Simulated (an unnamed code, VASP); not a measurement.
**ZrSiS in two plane-wave programs**

Aim: how closely do two programs agree when they are given the same cell, functional and k mesh? The cell is taken from a series of runs on this material, whose earlier steps may have relaxed, scaled, displaced or heated it; both programs get it as it stands.

Main program and level: unnamed code; plane waves, with VASP 6.6.1 beside it; PBEsol with D3(BJ).

### Step 1. Starting point

Symmetry: P4/nmm, No. 129, tetragonal system. Conventional cell: a = 3.483 Å, b = 3.483 Å, c = 7.938 Å, α = 90.00°, β = 90.00°, γ = 90.00°. Zr has 5 S at 2.61 to 2.76 Å and 4 Si at 2.77 Å nearest. Nearest to Si lie 4 Si at 2.46 Å and 4 Zr at 2.77 Å. Nearest to S lie 5 Zr at 2.61 to 2.76 Å. Farther neighbours and most contacts between anions are not listed.

### Step 2. The unnamed code: relaxation of cell and atoms, PBEsol with D3(BJ)

The unnamed code runs on its default PAW (the set named soft_2) files.

The relaxed volume is the usual yardstick between codes: in a stiff, nearly cubic crystal its relative difference is about their pressure difference at one cell divided by the bulk modulus.

Contents of input.yaml:

```yaml
crystal:
  lattice:
    - [3.4831333877, 0.0, 0.0]
    - [0.0, 3.4831333877, 0.0]
    - [0.0, 0.0, 7.9378752695]
  atoms:
    - { symbol: Zr, position: [0.0, 0.5, 0.2718738942] }
    - { symbol: Zr, position: [0.5, 0.0, 0.7281261058] }
    - { symbol: Si, position: [0.0, 0.0, 0.0] }
    - { symbol: Si, position: [0.5, 0.5, 0.0] }
    - { symbol: S, position: [0.0, 0.5, 0.6193399123] }
    - { symbol: S, position: [0.5, 0.0, 0.3806600877] }
kpoints:
  mp_grid: { grid: [10, 10, 4] }
hamiltonian:
  xc: pbesol
  dispersion: d3bj
scf:
  occupations: { method: methfessel_paxton, width: 0.15 }
output:
  forces: true
  stress: true
  eigenvalues: true
relax:
  adjacent_minimum: "off"
  f_tol: 0.001
  max_steps: 60
  cell: { stress_tol: 0.01 }
```

Run with:

```
dft run input.yaml --threads 16 --pin off --max-ram 61440MiB --backend cuda --events-out ev --progress --plain --runs-dir out
```

Numbers of over 12 decimals in the logs are rounded to 6 here.

The log of the run:

```text
Engine: dft, aarch64-unknown-linux-gnu
Pseudopotentials: kind: paw
Pseudopotential: Zr, paw, valence charge 12, recommended cutoff 420 eV (normal), Zr.paw
Pseudopotential: Si, paw, valence charge 4, recommended cutoff 420 eV (normal), Si.paw
Pseudopotential: S, paw, valence charge 6, recommended cutoff 420 eV (normal), S.paw
Functional definition: PBEsol
  exchange = pbesol_x
  correlation = pbesol_c
device memory: the entry about to start is reckoned to put 2.7 GiB on a device that reports 182.5 GiB free
GPU FFT provider: cuFFT
GPU libraries: cuBLAS 13.8.1, cuFFT 12.4.0, cuSOLVER 12.3.2
GPU matrix products: emulated (plane waves: as basis.precision tells), large ones in fixed point in workspaces of 1.00 GiB
Crystal: 6 atoms, lattice volume = 96.304 Å³
Basis set: ecut = 420 eV, 1887 PW (Γ), exchange–correlation on 48×48×108 points (8 copies of the dense FFT grid, shifted against one another)
Bands: 28, of which v1, the nominal top of the filled ones, is band 22 counted from 1 (21 counted from 0)
Symmetry: 16 space group operations
Space group: P4/nmm (ITA 129), of the structure as read, at distance tolerance 4.6e-5 Å
k-points: 63 of 400
Non-local potential: Zr, projectors of the file, l = 0: 3, l = 1: 2, l = 2: 2, l = 3: 2
Non-local potential: Si, projectors of the file, l = 0: 2, l = 1: 2, l = 2: 2
Non-local potential: S, projectors of the file, l = 0: 2, l = 1: 2, l = 2: 2
PAW form: soft (Blöchl's): semilocal exchange-correlation on the pseudo side does not see the compensation charge
PAW frozen core: Zr, regenerated for the run's functional, and the local potential with it (the file was generated under x = pbe(κ = 0.804, μ = 0.219515), c = pbe(β = 0.066725))
PAW frozen core: Si, regenerated for the run's functional, and the local potential with it (the file was generated under x = pbe(κ = 0.804, μ = 0.219515), c = pbe(β = 0.066725))
PAW frozen core: S, regenerated for the run's functional, and the local potential with it (the file was generated under x = pbe(κ = 0.804, μ = 0.219515), c = pbe(β = 0.066725))
PAW one-centre angular grid: Zr, 590 points (default); XC on 64 Gauss nodes
PAW one-centre angular grid: Si, 110 points (default); XC on 64 Gauss nodes
PAW one-centre angular grid: S, 110 points (default); XC on 64 Gauss nodes
Initial density: superposition of atomic densities (neutral atoms: chi_scale 0, normalization atom), corrected by the library's trained network
Initial wavefunctions: pseudopotential atomic-orbital guess
GPU buffer pool allocated for 31104 grid points (all kernels)
GPU transforms: local potential and band sums: pruned to the plane-wave sphere, on 24×24×54
Functional: x = pbesol(κ = 0.804, μ = 0.123457), c = pbesol(β = 0.046)
SCF iter   1: F=—  HF=-11280.852942 eV  |F-HF|=—  |Δ(HF+E_count)|=         —  Δρ=5.93e-3  dr2=4.92e-2  ethr=1.77e-3  ⟨swp⟩=5.6  Hψ=8205  notcnv=0
preconditioner: auto → Kerker (q_TF=auto, 2.394 Å⁻¹)  [metal: Δε(μ)=0.087 eV  Ē_g=7.858 eV  σ=0.150 eV  W_gap=0.44  n_scr=18 (ndim 8)  ℏωp=20.0 eV  f_vac=0.000  D(μ)=1.32/eV (n_scr^D=2)]
SCF iter   2: F=—  HF=-11280.846225 eV  |F-HF|=—  |Δ(HF+E_count)|=   6.72e-3  S|Δr|=    0.00e0  Δρ=2.78e-3  dr2=8.50e-3  ethr=1.12e-4  ⟨swp⟩=1.0  Hψ=2268  notcnv=0
SCF iter   3: F=—  HF=-11280.845820 eV  |F-HF|=—  |Δ(HF+E_count)|=   4.05e-4  S|Δr|=    0.00e0  Δρ=7.51e-4  dr2=9.64e-4  ethr=1.93e-5  ⟨swp⟩=2.2  Hψ=2258  notcnv=0
SCF iter   4: F=—  HF=-11280.845737 eV  |F-HF|=—  |Δ(HF+E_count)|=   8.28e-5  S|Δr|=    0.00e0  Δρ=1.27e-4  dr2=6.80e-5  ethr=2.19e-6  ⟨swp⟩=2.4  Hψ=2328  notcnv=0
SCF iter   5: F=—  HF=-11280.845884 eV  |F-HF|=—  |Δ(HF+E_count)|=   1.47e-4  S|Δr|=    0.00e0  Δρ=3.44e-5  dr2=3.55e-6  ethr=1.55e-7  ⟨swp⟩=2.1  Hψ=2260  notcnv=0
SCF iter   6: F=—  HF=-11280.845884 eV  |F-HF|=—  |Δ(HF+E_count)|=   5.90e-7  S|Δr|=    0.00e0  Δρ=7.75e-6  dr2=1.28e-7  ethr=8.07e-9  ⟨swp⟩=2.2  Hψ=2586  notcnv=0
SCF iter   7: F=-11280.845884 eV  HF=-11280.845884 eV  |F-HF|=1.29e-9  |Δ(HF+E_count)|=   2.14e-8  S|Δr|=    0.00e0  Δρ=1.69e-6  dr2=3.49e-9  ethr=2.27e-10  ⟨swp⟩=5.3  Hψ=8836  notcnv=0
SCF 1 converged in 7 iterations: F = -11280.845884 eV  dr2 = 3.49e-9
  greatest PAW one-centre occupation: 0.996 electrons in one spin orbital (limit 2), on the Zr atom at site 1 (counted from 0), in its partial waves of l = 0
relax step   1: F+E_penalty+E_count = -11280.84588375 eV  Δ(F+E_penalty+E_count) = +0.000e0 eV  max|allowed force component| = 5.305e-3 eV/Å  Δτ_max = 0.0000 Å  P = -0.012 GPa  Ω = 96.304 Å³  (7 SCF iters, dr2 threshold 1.00e-7 eV, accepted)
[...]
relax step   3: F+E_penalty+E_count = -11280.84588734 eV  Δ(F+E_penalty+E_count) = -1.619e-6 eV  max|allowed force component| = 9.113e-5 eV/Å  Δτ_max = 0.0003 Å  P = +0.000 GPa  Ω = 96.299 Å³  energy of the carried Pulay correction = +9.894e-7 eV  (5 SCF iters, dr2 threshold 2.67e-9 eV, accepted)
[...]
relax step   4: F+E_penalty+E_count = -11280.84588521 eV  Δ(F+E_penalty+E_count) = +2.127e-6 eV  max|allowed force component| = 8.918e-5 eV/Å  Δτ_max = 0.0000 Å  P = +0.000 GPa  Ω = 96.299 Å³  stress off target by 1.17e-3 GPa  SCF on the basis re-selected at this cell (its energy is not comparable with the rows above)  (9 SCF iters)
basis re-selected at this cell: Δ(F+E_penalty+E_count) = +2.127e-6 eV, ΔP = -0.000 GPa vs the last step (what re-selecting the basis moved, of the pressure what is left beyond the Pulay correction that the steps carried, after the strain that the cell walked since its last selection, with what the two solves' SCF thresholds leave and, on support functions, any second-order correction that the steps lacked; it is no m [...]
SCF converged after 9 iterations
Stability not checked: this state was not tested for a lower state beside it, because cold or Methfessel-Paxton smearing, or corrected tetrahedra, fill the levels in a way that the test cannot read (fill_not_monotonic; see scf.lower_state_search)
Free energy (F): -11280.845885 eV
Harris-Foulkes:  -11280.845885 eV  (|F-HF|=1.82e-12)
Internal energy: -11280.845722 eV  (E = F + TS)
E sigma→0 (E₀):  -11280.845844 eV
Entropy (-TS):   -0.000163 eV (-0.027 meV/atom)
Fermi energy:    13.613819 eV
Step filling:    the computed levels leave a gap of 0.0016 eV = 0.0 smearing widths at the electron count; against every level under it full and every level over it empty, smearing changes F+E_penalty+E_count by -0.596 meV and its σ→0 estimate by -0.556 meV
--- Per-component energies (eV) ---
  E_band       = -95.677968
  E_kinetic    = 976.545697
  E_local      = -1556.138479  (includes V_loc(G=0)·N_el)
  E_nonlocal   = 270.025514
  E_hartree    = 526.505727
  E_xc         = -631.943578
  E_vxc        = -661.593780  (∫ρ·V_xc dr)
  E_paw        = -7966.206534  (= ΣΔE_a)
  E_vpaw       = -177.528417  (= ΣTr[D̂ρ^β])
  E_aug_tail   = 0.000064  (compensation charges beyond the density's cutoff)
  E_ewald      = -2897.357059
  E_disp       = -2.795534  (pairwise vdW)
  E_core_change = 0.518461  (= ΣΔE_core)
  E_smearing   = -0.000163  (= −TS)
  E_closure    = -0.000000  (closes the sum)
  Σ components = -11280.845885   (vs F -11280.845885, Δ=0.00e0)
--- Forces (eV/Å), atoms counted from 1 ---
  atom   1  Zr    -0.00000000     0.00000000    -0.00006316
  atom   2  Zr     0.00000000     0.00000000     0.00006316
  atom   3  Si    -0.00000000     0.00000000    -0.00000000
  atom   4  Si     0.00000000     0.00000000     0.00000000
  atom   5  S      0.00000000     0.00000000     0.00008918
  atom   6  S     -0.00000000     0.00000000    -0.00008918
  max |Σ_I F_I| component: 1.36e-20 eV/Å
--- Stress (GPa, compression-positive) ---
       -0.000088      -0.000000      -0.000000
       -0.000000      -0.000088       0.000000
       -0.000000       0.000000       0.001174
  P = ⅓ Tr σ = 0.0003 GPa (0.003 kbar)
--- Band table (eV; the first three rows and the last of 63) ---
  k-point 0: bands = [... 18 lower, 11.0931, 11.4075, 11.4075, 12.3169, 13.6202, 14.4402, 14.8315, 14.8348, ... 2 higher]
  k-point 1: bands = [... 18 lower, 10.9508, 11.4511, 11.4511, 11.6464, 13.9264, 14.6841, 14.8604, 14.9502, ... 2 higher]
  k-point 2: bands = [... 18 lower, 10.7626, 10.7703, 11.4843, 11.4843, 14.7411, 14.9032, 14.9686, 15.0270, ... 2 higher]
  k-point 62: bands = [... 18 lower, 9.6649, 9.6649, 11.2703, 11.2703, 14.7097, 14.7097, 16.6663, 16.6663, ... 2 higher]
--- Relaxed structure (3 steps of the walk, 3 accepted, 1 SCFs on fresh bases) ---
  F+E_penalty+E_count = -11280.84588521 eV   max|allowed force component| = 8.918e-5 eV/Å   (the final SCF, on the basis selected at the relaxed cell)
  cell:  # Å, volume = 96.2985 Å³
    - [3.482876, 0.0, 0.0]
    - [0.0, 3.482876, 0.0]
    - [0.0, 0.0, 7.938592]
  atoms:
    - { symbol: Zr, position: [0, 0.5, 0.271827] }
    - { symbol: Zr, position: [0.5, 0, 0.728173] }
    - { symbol: Si, position: [0, 0, 0] }
    - { symbol: Si, position: [0.5, 0.5, 0] }
    - { symbol: S, position: [0, 0.5, 0.619337] }
    - { symbol: S, position: [0.5, 0, 0.380663] }
```

Elapsed: 3.8 s, on 1 × NVIDIA GB200 with 16 threads of Arm Neoverse V2, shared host; peak memory 1.1 GiB.

### Step 3. VASP: relaxation of cell and atoms, PBEsol with D3(BJ)

The same cell, functional, mesh and smearing now go to VASP, with its own data sets.

Lines of VASP's logs that name or quote its potential files are left out.

Contents of INCAR:

```
SYSTEM = ZrSiS
PREC = Accurate
ENCUT = 500
EDIFF = 1E-07
NELM = 120
ISMEAR = 1
SIGMA = 0.15
LREAL = .FALSE.
ALGO = Normal
GGA = PS
IVDW = 12
NBANDS = 28
LASPH = .TRUE.
LORBIT = 11
LWAVE = .FALSE.
LCHARG = .FALSE.
ISIF = 3
IBRION = 2
NSW = 80
EDIFFG = -0.005
GGA_COMPAT = .FALSE.
NELMIN = 4
KPAR = 2
```

Contents of POSCAR:

```
ZrSiS
1.0
    3.4831330000      0.0000000000      0.0000000000
    0.0000000000      3.4831330000      0.0000000000
    0.0000000000      0.0000000000      7.9378750000
Zr Si S
2 2 2
Direct
    0.0000000000      0.5000001435      0.2718738957
    0.5000001435      0.0000000000      0.7281261043
    0.0000000000      0.0000000000      0.0000000000
    0.5000001435      0.5000001435      0.0000000000
    0.0000000000      0.5000001435      0.6193399367
    0.5000001435      0.0000000000      0.3806600633
```

Contents of KPOINTS:

```
Automatic mesh
0
Gamma
10 10 4
0 0 0
```

PAW data sets: Zr_sv, Si and S (PBE family, release 64).

Run with:

```
mpirun -np 2 vasp_std
```

The log of the run:

```text
[banner, memory and clock lines left out]
running    2 mpi-ranks, on    1 nodes
 distrk:  each k-point on    1 cores,    2 groups
 distr:  one band on    1 cores,    1 groups

 POSCAR found type information on POSCAR ZrSiS
 POSCAR found :  3 types and       6 ions
|                                                                             |
|               ----> ADVICE to this user running VASP <----                  |
|                                                                             |
|     You enforced a specific xc type in the INCAR file but a different       |
|     [... a line on the potential file left out ...]
|     I HOPE YOU KNOW WHAT YOU ARE DOING!                                     |
|                                                                             |

 LDA part: xc-table for (Slater+PW92), standard interpolation
 POSCAR, INCAR and KPOINTS ok, starting setup
 FFT: planning ... GRIDC
 FFT: planning ... GRID_SOFT
 FFT: planning ... GRID
 WAVECAR not read
 entering main loop
       N       E                     dE             d eps       ncg     rms          rms(c)
DAV:   1     0.322771389374E+03    0.32277E+03   -0.21654E+04  3528   0.143E+03
DAV:   2    -0.215152971888E+02   -0.34429E+03   -0.33669E+03  4312   0.369E+02
DAV:   3    -0.475309499250E+02   -0.26016E+02   -0.25725E+02  5844   0.817E+01
DAV:   4    -0.490109696513E+02   -0.14800E+01   -0.14775E+01  5016   0.180E+01
DAV:   5    -0.490740325068E+02   -0.63063E-01   -0.63051E-01  5216   0.307E+00    0.259E+01
DAV:   6    -0.464057203034E+02    0.26683E+01   -0.11538E+01  4148   0.157E+01    0.116E+01
DAV:   7    -0.464046430440E+02    0.10773E-02   -0.97494E-01  5476   0.443E+00    0.468E+00
DAV:   8    -0.463901772032E+02    0.14466E-01   -0.76780E-02  4440   0.152E+00    0.486E-01
DAV:   9    -0.463894786443E+02    0.69856E-03   -0.72119E-03  5228   0.438E-01    0.227E-01
DAV:  10    -0.463895368320E+02   -0.58188E-04   -0.75639E-04  4696   0.204E-01    0.617E-02
DAV:  11    -0.463895523674E+02   -0.15535E-04   -0.75497E-05  5252   0.597E-02    0.279E-02
DAV:  12    -0.463895499616E+02    0.24058E-05   -0.53217E-06  4608   0.165E-02    0.935E-03
DAV:  13    -0.463895492061E+02    0.75550E-06   -0.14664E-06  5284   0.763E-03    0.121E-03
DAV:  14    -0.463895493251E+02   -0.11902E-06   -0.13257E-07  2728   0.263E-03    0.685E-04
DAV:  15    -0.463895493000E+02    0.25088E-07   -0.21906E-08  2464   0.944E-04
   1 F= -.49184107E+02 E0= -.49184056E+02  d E =-.491841E+02
[...]
2 F= -.49184083E+02 E0= -.49184029E+02  d E =0.238741E-04
[...]
3 F= -.49184165E+02 E0= -.49184113E+02  d E =-.580253E-04
[...]
4 F= -.49184165E+02 E0= -.49184113E+02  d E =-.581333E-04
[...]
5 F= -.49184165E+02 E0= -.49184113E+02  d E =-.581058E-04
 curvature:  -0.41 expect dE=-0.363E-05 dE for cont linesearch -0.142E-07
 ZBRENT: accuracy reached
 trial: gam= 0.04576 g(F)=  0.580E-05 g(S)=  0.308E-05 ort =-0.300E-05 (trialstep = 0.894E+00)
 search vector abs. value=  0.916E-05
 bond charge predicted
       N       E                     dE             d eps       ncg     rms          rms(c)
DAV:   1    -0.463929549483E+02   -0.15962E-04   -0.12800E-03  3608   0.260E-01    0.149E-02
DAV:   2    -0.463929544300E+02    0.51830E-06   -0.38933E-05  4412   0.429E-02    0.656E-03
DAV:   3    -0.463929531889E+02    0.12410E-05   -0.24791E-06  4824   0.884E-03    0.315E-03
DAV:   4    -0.463929529827E+02    0.20625E-06   -0.56511E-07  4356   0.436E-03    0.106E-03
DAV:   5    -0.463929529709E+02    0.11772E-07   -0.43669E-08  2280   0.139E-03
   6 F= -.49184171E+02 E0= -.49184117E+02  d E =-.558658E-05
 trial-energy change:   -0.000006  1 .order   -0.000006   -0.000008   -0.000004
 step:   1.6506(harm=  1.6506)  dis= 0.00064  next Energy=   -49.184172 (dE=-0.722E-05)
 reached required accuracy - stopping structural energy minimisation
```

Parts of OUTCAR (step 3):

```text
ion  position               nearest neighbor table
   1  0.000  0.500  0.272-   6 2.61   6 2.61   6 2.61   6 2.61   5 2.76   4 2.77   3 2.77   3 2.77
                             4 2.77
   2  0.500  0.000  0.728-   5 2.61   5 2.61   5 2.61   5 2.61   6 2.76   3 2.77   4 2.77   3 2.77
                             4 2.77
   3  0.000  0.000  0.000-   4 2.46   4 2.46   4 2.46   4 2.46   2 2.77   1 2.77   2 2.77   1 2.77

  LATTYP: Found a simple tetragonal cell.
 ALAT       =     3.4831330000
 C/A-ratio  =     2.2789468562

 Subroutine GETGRP returns: Found 16 space group operations
 (whereof  8 operations were pure point group operations)

The static configuration has the point symmetry D_2d.
 The point group associated with its full space group is D_4h.

 Found     63 irreducible k-points:

   k-points           NKPTS =     63   k-points in BZ     NKDIM =     63   number of bands    NBANDS=     28

   dimension x,y,z NGX =    28 NGY =   28 NGZ =   60
   dimension x,y,z NGXF=    56 NGYF=   56 NGZF=  120

   ENCUT  =  500.0 eV  36.75 Ry    6.06 a.u.   6.35  6.35 14.47*2*pi/ulx,y,z

   NELECT =      44.0000    total number of electrons

 k-points in reciprocal lattice and weights: Automatic mesh
   0.00000000  0.00000000  0.00000000       0.003
   0.10000000  0.00000000  0.00000000       0.010
   0.20000000  0.00000000  0.00000000       0.010
   0.30000000  0.00000000  0.00000000       0.010
   0.40000000  0.00000000  0.00000000       0.010
   0.50000000  0.00000000  0.00000000       0.005
   0.10000000  0.10000000  0.00000000       0.010
   0.20000000  0.10000000  0.00000000       0.020
   0.30000000  0.10000000  0.00000000       0.020
[...]
0.50000000  0.40000000  0.50000000       0.010
   0.50000000  0.50000000  0.50000000       0.003

 Edisp (eV)   -2.79123

 average (electrostatic) potential at core
       1 -73.4223       2 -73.4223       3 -78.6492       4 -78.6492       5 -82.0053
       6 -82.0053

 E-fermi :  10.5201

 k-point     1 :       0.0000    0.0000    0.0000
  band No.  band energies     occupation
    ...
     19       8.0029      2.00000
     20       8.3107      2.00000
     21       8.3107      2.00000
     22       9.2158      2.00000
     23      10.5265      0.92764
     24      11.3545     -0.00000
     25      11.7389     -0.00000
     26      11.7389     -0.00000
     27      11.7462     -0.00000
     28      12.0210     -0.00000

 k-point     2 :       0.1000    0.0000    0.0000
  band No.  band energies     occupation
    ...
     18       7.8701      2.00000
     19       8.0490      2.00000
     20       8.1637      2.00000
     21       8.6259      2.00000
     22       9.2955      2.00000
     23      10.7670     -0.04189
     24      11.3057     -0.00000
     25      11.4618     -0.00000
     26      11.9596     -0.00000
     27      12.0348     -0.00000
    ...

 k-point     3 :       0.2000    0.0000    0.0000
  band No.  band energies     occupation
    ...
     18       7.4699      2.00000
     19       8.0337      2.00000
     20       8.7989      2.00000
     21       8.9541      2.00000
     22       9.3435      2.00000
     23      11.0740     -0.00000
     24      11.1300     -0.00000
     25      11.1800     -0.00000
     26      12.1533     -0.00000
     27      13.0235     -0.00000
    ...

 Edisp (eV)   -2.79122

  Total      -0.00701    -0.00701     0.00395     0.00000     0.00000    -0.00000
  in kB      -0.11653    -0.11653     0.06556     0.00000     0.00000    -0.00000
  external pressure =       -0.06 kB  Pullay stress =        0.00 kB

  energy-cutoff  :      500.00
  volume of cell :       96.42
      direct lattice vectors                 reciprocal lattice vectors
     3.484183415  0.000000000 -0.000000000     0.287011297  0.000000000 -0.000000000
     0.000000000  3.484183415  0.000000000     0.000000000  0.287011297  0.000000000
     0.000000000  0.000000000  7.942331123     0.000000000  0.000000000  0.125907619

 POSITION                                       TOTAL-FORCE (eV/Angst)
 -----------------------------------------------------------------------------------
      0.00000      1.74209      2.15880        -0.000000      0.000000     -0.003352
      1.74209      3.48418      5.78353        -0.000000      0.000000      0.003352
      0.00000      3.48418      0.00000         0.000000      0.000000      0.000000
      1.74209      1.74209      7.94233        -0.000000      0.000000      0.000000
      3.48418      1.74209      4.91900        -0.000000      0.000000      0.000831
      1.74209      3.48418      3.02334         0.000000      0.000000     -0.000831
 -----------------------------------------------------------------------------------
    total drift:                               -0.001028     -0.000060      0.000000

  FREE ENERGIE OF THE ION-ELECTRON SYSTEM (eV)
  ---------------------------------------------------
  free  energy   TOTEN  =       -49.1841707420 eV

  energy  without entropy=      -49.1840080773  energy(sigma->0) =      -49.18411652

 reached required accuracy - stopping structural energy minimisation

 total charge
# of ion       s       p       d       tot
------------------------------------------
    1        2.157   5.999   1.709   9.865
    2        2.157   5.999   1.709   9.865
    3        0.752   0.949   0.000   1.701
    4        0.752   0.949   0.000   1.701
    5        1.321   2.434   0.000   3.755
    6        1.321   2.434   0.000   3.755
--------------------------------------------------
tot          8.461  18.763   3.417  30.642

[... 3 further parts left out ...]
```

The run keeps the 16 symmetry operations of its start, so it cannot find a distortion of lower symmetry.

(Continued in part 2 of 2.)

[Lines on the potential files, build, host, timing and source positions are cut from VASP's logs without a mark.]

[Logs are printed without paths, hosts, clocks, repeated set-up lines and the standing remarks that a program may print on its own settings, such as how far it seeks lower states.]

[Hosts, paths, dates, database ids (printed as entryN), source tags and the programs' standing remarks are cut or masked in the printed files.]

[VASP runs that did not converge can be left out without a line of their own.]
